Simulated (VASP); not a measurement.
# GaP (P1) in VASP: notebook, part 2 of 2

VASP 6.6.1. Earlier steps stand in the parts before.

**3. Single point, PBE (dynamics (nvt nose hoover) at 1200 K, volume x 1.04, from the last frame before)**

File INCAR:

```
PREC     = Accurate       # precision mode
ENCUT    = 520            # plane-wave cutoff, eV
EDIFF    = 1E-7           # SCF threshold, eV
ISMEAR   = -1             # smearing method
SIGMA    = 0.1034         # smearing width, eV
LREAL    = Auto         
LASPH    = T              # aspherical terms in the spheres
NELM     = 100            # most SCF steps
ALGO     = Normal         # electronic algorithm
ISIF     = 2              # what is computed and relaxed
LWAVE    = F              # write WAVECAR
LCHARG   = F              # write CHGCAR
GGA      = PE             # functional
NBANDS   = 86             # bands
```

File KPOINTS:

```
Automatic mesh
0
Gamma
  2 2 2
  0.5 0.5 0.5
```

File POSCAR:

```
GaP
1.0
   -5.5222253305     -5.5222253305      0.0000000000
   -5.5222253305      0.0000000000     -5.5222253305
    0.0000000000     -5.5222253305     -5.5222253305
Ga P
8 8
Direct
    0.4948519549      0.4988813087      0.5031486102
   -0.0379739122      0.5217154911      0.4894516863
    0.4985467516      0.0057959424      0.4939082230
    0.0093651557      0.0181674043      0.4854764772
    0.5158404139      0.4773885241      0.0072003581
   -0.0168383205      0.4983429388      0.0065982458
    0.5156355146      0.0120198826     -0.0123414920
   -0.0073044828      0.0076478227      0.0062534572
    0.1348051656      0.1332715447      0.1140521189
    0.6340916552      0.0846642381      0.1371961401
    0.1301787698      0.6037748010      0.1361520863
    0.6354442802      0.6147408512      0.1224414904
    0.1409830192      0.1049471844      0.6376628604
    0.6463706724      0.1212816319      0.6137124614
    0.1188540780      0.6345287978      0.6396462999
    0.6220245090      0.6128414357      0.6448417598
```

Potentials or basis: VASP PAW PBE potentials, release 64 (Ga_d, P).

The run is started by

```console
$ cat potpaw_PBE.64/Ga_d/POTCAR potpaw_PBE.64/P/POTCAR > POTCAR
$ mpirun -np 1 vasp_std > vasp.out
```

OUTCAR:

```text
PREC = Accurate
   ENCUT = 520
   EDIFF = 1E-7
   ISMEAR = -1
   LREAL = Auto
   LASPH = T
   NELM = 100
   ISIF = 2
   GGA = PE

 ion  position               nearest neighbor table
   1  0.495  0.499  0.503-  15 2.40  14 2.41  12 2.43  16 2.44
   2  0.962  0.522  0.489-  16 2.19  11 2.28  13 2.68  15 2.68
   3  0.499  0.006  0.494-  13 2.29  10 2.29  14 2.45  16 2.51
   4  0.009  0.018  0.485-  14 2.32   9 2.37  13 2.38  15 2.45
   5  0.516  0.477  0.007-  16 2.31  12 2.38  11 2.46  10 2.51
   6  0.983  0.498  0.007-  12 2.22   9 2.34  15 2.35  11 2.44
[... 8 lines left out ...]
  15  0.119  0.635  0.640-   6 2.35   1 2.40   4 2.45   2 2.68
  16  0.622  0.613  0.645-   2 2.19   5 2.31   1 2.44   3 2.51

  LATTYP: Found a face centered cubic cell.
 ALAT       =    11.0444506610

  Lattice vectors:

 A1 = (  -5.5222253305,  -5.5222253305,   0.0000000000)
 A2 = (  -5.5222253305,   0.0000000000,  -5.5222253305)
 A3 = (   0.0000000000,  -5.5222253305,  -5.5222253305)

Analysis of symmetry for initial positions (statically):
=====================================================================
[... 199 lines left out ...]
  band No.  band energies     occupation
      1     -10.6773      2.00000
      2     -10.5467      2.00000
      3     -10.5355      2.00000
      4     -10.5111      2.00000
      5     -10.5073      2.00000
      6     -10.4734      2.00000
[... 1381 lines left out ...]
     83       8.6481      0.00000
     84       8.7591      0.00000
 [bands above 84 left out]

------------------------ aborting loop because EDIFF is reached ----------------------------------------

  FORCE on cell =-STRESS in cart. coord.  units (eV):
  Direction    XX          YY          ZZ          XY          YZ          ZX
  --------------------------------------------------------------------------------------
  -------------------------------------------------------------------------------------
  Total        1.1799275      0.8317201      1.6782257      2.8416918      0.7429850     -4.6744732
  in kB        5.6129805      3.9565388      7.9834129     13.5180853      3.5344210    -22.2367283
  external PRESSURE =       5.8509774 kB  Pullay stress =       0.0000000 kB

 VOLUME and BASIS-vectors are now :
 -----------------------------------------------------------------------------
  energy-cutoff  :      520.00
  volume of cell :      336.80
      direct lattice vectors                 reciprocal lattice vectors
    -5.522225331 -5.522225331  0.000000000    -0.090543209 -0.090543209  0.090543209
    -5.522225331  0.000000000 -5.522225331    -0.090543209  0.090543209 -0.090543209
     0.000000000 -5.522225331 -5.522225331     0.090543209 -0.090543209 -0.090543209

 POSITION                                       TOTAL-FORCE (eV/Angst)
 -----------------------------------------------------------------------------------
     -5.48762     -5.51118     -5.53344         0.079336     -0.017683     -0.158499
     -8.19356     -8.01539     -5.58389        -1.051149     -2.858112      0.716150
     -2.78509     -5.48056     -2.75948         0.425682     -1.397732     -0.211436
     -0.15204     -2.73263     -2.78123         0.255563     -0.974380      0.485721
     -5.48483     -2.88835     -2.67601         0.797608     -0.161530     -0.461754
     -8.18120     -5.46568     -2.78840        -1.422435     -0.952746      0.434128
[... 8 lines left out ...]
     -4.16035     -4.18861     -7.03628         0.116633      1.108460      1.039306
     -6.81921     -6.99592     -6.94521         0.495348      1.685847     -0.511401
 -----------------------------------------------------------------------------------
    total drift:                               -0.002647     -0.002791     -0.009363

  FREE ENERGIE OF THE ION-ELECTRON SYSTEM (eV)
  ---------------------------------------------------
  free  energy   TOTEN  =       -71.3742258034 eV

  energy  without entropy=      -71.3721795550  energy(sigma->0) =      -71.37320268
```

OSZICAR:

```text
N       E                     dE             d eps       ncg     rms          rms(c)
DAV:   1     0.158068257514E+04    0.15807E+04   -0.61522E+04  3056   0.246E+03
DAV:   2     0.280975852813E+03   -0.12997E+04   -0.12528E+04  2816   0.715E+02
DAV:   3    -0.425758712013E+02   -0.32355E+03   -0.30485E+03  3418   0.225E+02
DAV:   4    -0.714304294550E+02   -0.28855E+02   -0.28266E+02  3200   0.654E+01
DAV:   5    -0.736158627266E+02   -0.21854E+01   -0.21732E+01  4216   0.181E+01    0.119E+01
DAV:   6    -0.715191222946E+02    0.20967E+01   -0.46106E+00  4024   0.181E+01    0.734E+00
DAV:   7    -0.713654581397E+02    0.15366E+00   -0.22199E+00  3200   0.758E+00    0.300E+00
DAV:   8    -0.713658141932E+02   -0.35605E-03   -0.47232E-01  3372   0.113E+01    0.683E-01
DAV:   9    -0.713706556724E+02   -0.48415E-02   -0.84391E-02  3288   0.350E+00    0.240E-01
DAV:  10    -0.713727305272E+02   -0.20749E-02   -0.28334E-02  4046   0.164E+00    0.187E-01
DAV:  11    -0.713736049165E+02   -0.87439E-03   -0.79410E-03  3024   0.100E+00    0.118E-01
DAV:  12    -0.713741419666E+02   -0.53705E-03   -0.25405E-03  3276   0.759E-01    0.380E-02
DAV:  13    -0.713741768488E+02   -0.34882E-04   -0.88606E-04  3264   0.410E-01    0.159E-02
DAV:  14    -0.713742214304E+02   -0.44582E-04   -0.37059E-04  3778   0.967E-02    0.141E-02
DAV:  15    -0.713742248875E+02   -0.34571E-05   -0.18631E-05  3392   0.913E-02    0.525E-03
DAV:  16    -0.713742257004E+02   -0.81288E-06   -0.70884E-06  3442   0.267E-02    0.265E-03
DAV:  17    -0.713742257709E+02   -0.70468E-07   -0.18316E-06  3424   0.229E-02    0.147E-03
DAV:  18    -0.713742258034E+02   -0.32527E-07   -0.88172E-07  3016   0.752E-03
   1 F= -.71374226E+02 E0= -.71373203E+02  d E =-.204625E-02
```

stdout:

```text
POSCAR found type information on POSCAR GaP
 POSCAR found :  2 types and      16 ions
 scaLAPACK will be used
 LDA part: xc-table for (Slater+PW92), standard interpolation
 POSCAR, INCAR and KPOINTS ok, starting setup
 FFT: planning ... GRIDC
 FFT: planning ... GRID_SOFT
 FFT: planning ... GRID
 WAVECAR not read
 entering main loop
```

It took 12 min on 1 thread of Intel Xeon Platinum 8488C (Sapphire Rapids), shared host; peak memory 0.63 GiB.

Results:

* Free energy: -71.3742 eV
* Pressure: 0.6 GPa
* Largest force: 3.128 eV/Å
* Band gap on the k mesh: 1.05 eV, indirect (least direct gap 1.24 eV)

Forces on the atoms (eV/Å):
```
Ga   0.079 -0.018 -0.158
Ga  -1.051 -2.858  0.716
Ga   0.426 -1.398 -0.211
Ga   0.256 -0.974  0.486
Ga   0.798 -0.162 -0.462
Ga  -1.422 -0.953  0.434
Ga   1.538  1.093  1.485
Ga   0.016 -1.160  1.168
P    0.353 -0.244  0.334
P   -1.696 -0.086 -1.422
P   -0.813  0.772  0.002
P    0.776  0.953 -1.419
P   -0.283  1.538 -1.022
P    0.412  0.702 -0.458
P    0.117  1.108  1.039
P    0.495  1.686 -0.511
```

Caveat: forces of over 1 eV/Å act on the atoms, so gaps and moduli don't describe the material at rest.

**4. Single point, PBE (dynamics (nvt nose hoover) at 1200 K, volume x 1.04, from the last frame before)**

File INCAR:

```
SYSTEM = GaP
ALGO     = Normal         ! electronic algorithm
EDIFF    = 1E-7           ! SCF threshold, eV
ENCUT    = 520            ! plane-wave cutoff, eV
GGA      = PE             ! functional
ISIF     = 2              ! what is computed and relaxed
ISMEAR   = -1             ! smearing method
LASPH    = .True.         ! aspherical terms in the spheres
LCHARG   = .False.        ! write CHGCAR
LREAL    = Auto         
LWAVE    = .False.        ! write WAVECAR
NBANDS   = 86             ! bands
NELM     = 100            ! most SCF steps
PREC     = Accurate       ! precision mode
SIGMA    = 0.1034         ! smearing width, eV
```

KPOINTS is that of step 3.

File POSCAR:

```
GaP
1.0
   -5.5222253305     -5.5222253305      0.0000000000
   -5.5222253305      0.0000000000     -5.5222253305
    0.0000000000     -5.5222253305     -5.5222253305
Ga P
8 8
Direct
    0.4918169465      0.4985817918      0.5054565565
   -0.0432860823      0.5248957307      0.4878597556
    0.5003792556      0.0036479859      0.4969462193
    0.0178129276      0.0223996655      0.4802775767
    0.5207577250      0.4642862880      0.0151993979
   -0.0169780287      0.4976672148      0.0073112736
    0.5203280069      0.0122848120     -0.0215419496
   -0.0040806013      0.0042828749      0.0097431736
    0.1414938640      0.1307572503      0.1101952498
    0.6407215911      0.0853194087      0.1415228378
    0.1329739292      0.6040979497      0.1302217778
    0.6186918852      0.6205261095      0.1296772510
    0.1329531042      0.1148873800      0.6383857574
    0.6461918496      0.1243505940      0.6091678261
    0.1146460824      0.6385097110      0.6330380038
    0.6021540776      0.6184181730      0.6499934873
```

The run is started by

```console
$ cat potpaw_PBE.64/Ga_d/POTCAR potpaw_PBE.64/P/POTCAR > POTCAR
$ mpirun -np 1 vasp_std > vasp.out
```

It took 12 min on 1 thread of Intel Xeon Platinum 8488C (Sapphire Rapids), shared host; peak memory 0.63 GiB.

It converged, with:

| Item | Value |
| --- | --- |
| Free energy | -71.8514 eV |
| Pressure | -0.2 GPa |
| Largest force | 2.334 eV/Å |
| Band gap on the k mesh | 1.14 eV, indirect (least direct gap 1.29 eV) |

Forces on the atoms (eV/Å):
```
Ga   0.305  0.283 -0.271
Ga  -0.634 -2.234  0.233
Ga   0.794 -0.990 -0.606
Ga   0.722 -0.696  0.409
Ga   0.481  0.355 -0.627
Ga  -0.987 -0.178  0.090
Ga   1.131  0.255  0.687
Ga  -0.153 -1.135  1.383
P    0.220 -0.092  0.044
P   -0.766  0.800 -0.562
P   -0.472  0.550 -0.244
P   -0.166  0.168 -0.441
P   -0.629  1.121 -0.763
P    0.071  0.338 -0.177
P    0.348  0.847  0.754
P   -0.266  0.607  0.092
```

Stress tensor (GPa, compression positive):
```
-0.31  0.56 -1.30
 0.56 -0.36  0.70
-1.30  0.70 -0.03
```

Levels at points of the mesh, in eV from the valence-band top:
| k point | band 68 | band 69 | band 70 | band 71 | band 72 | band 73 | band 74 | band 75 | band 76 | band 77 |
| --- | --- | --- | --- | --- | --- | --- | --- | --- | --- | --- |
| (0.25, 0.25, 0.25) | -1.37 | -1.23 | -0.85 | -0.56 | -0.12 | 1.38 | 1.46 | 1.63 | 1.73 | 1.87 |

Caveat: forces of over 1 eV/Å act on the atoms, so gaps and moduli don't describe the material at rest. A k mesh can miss the band edges.
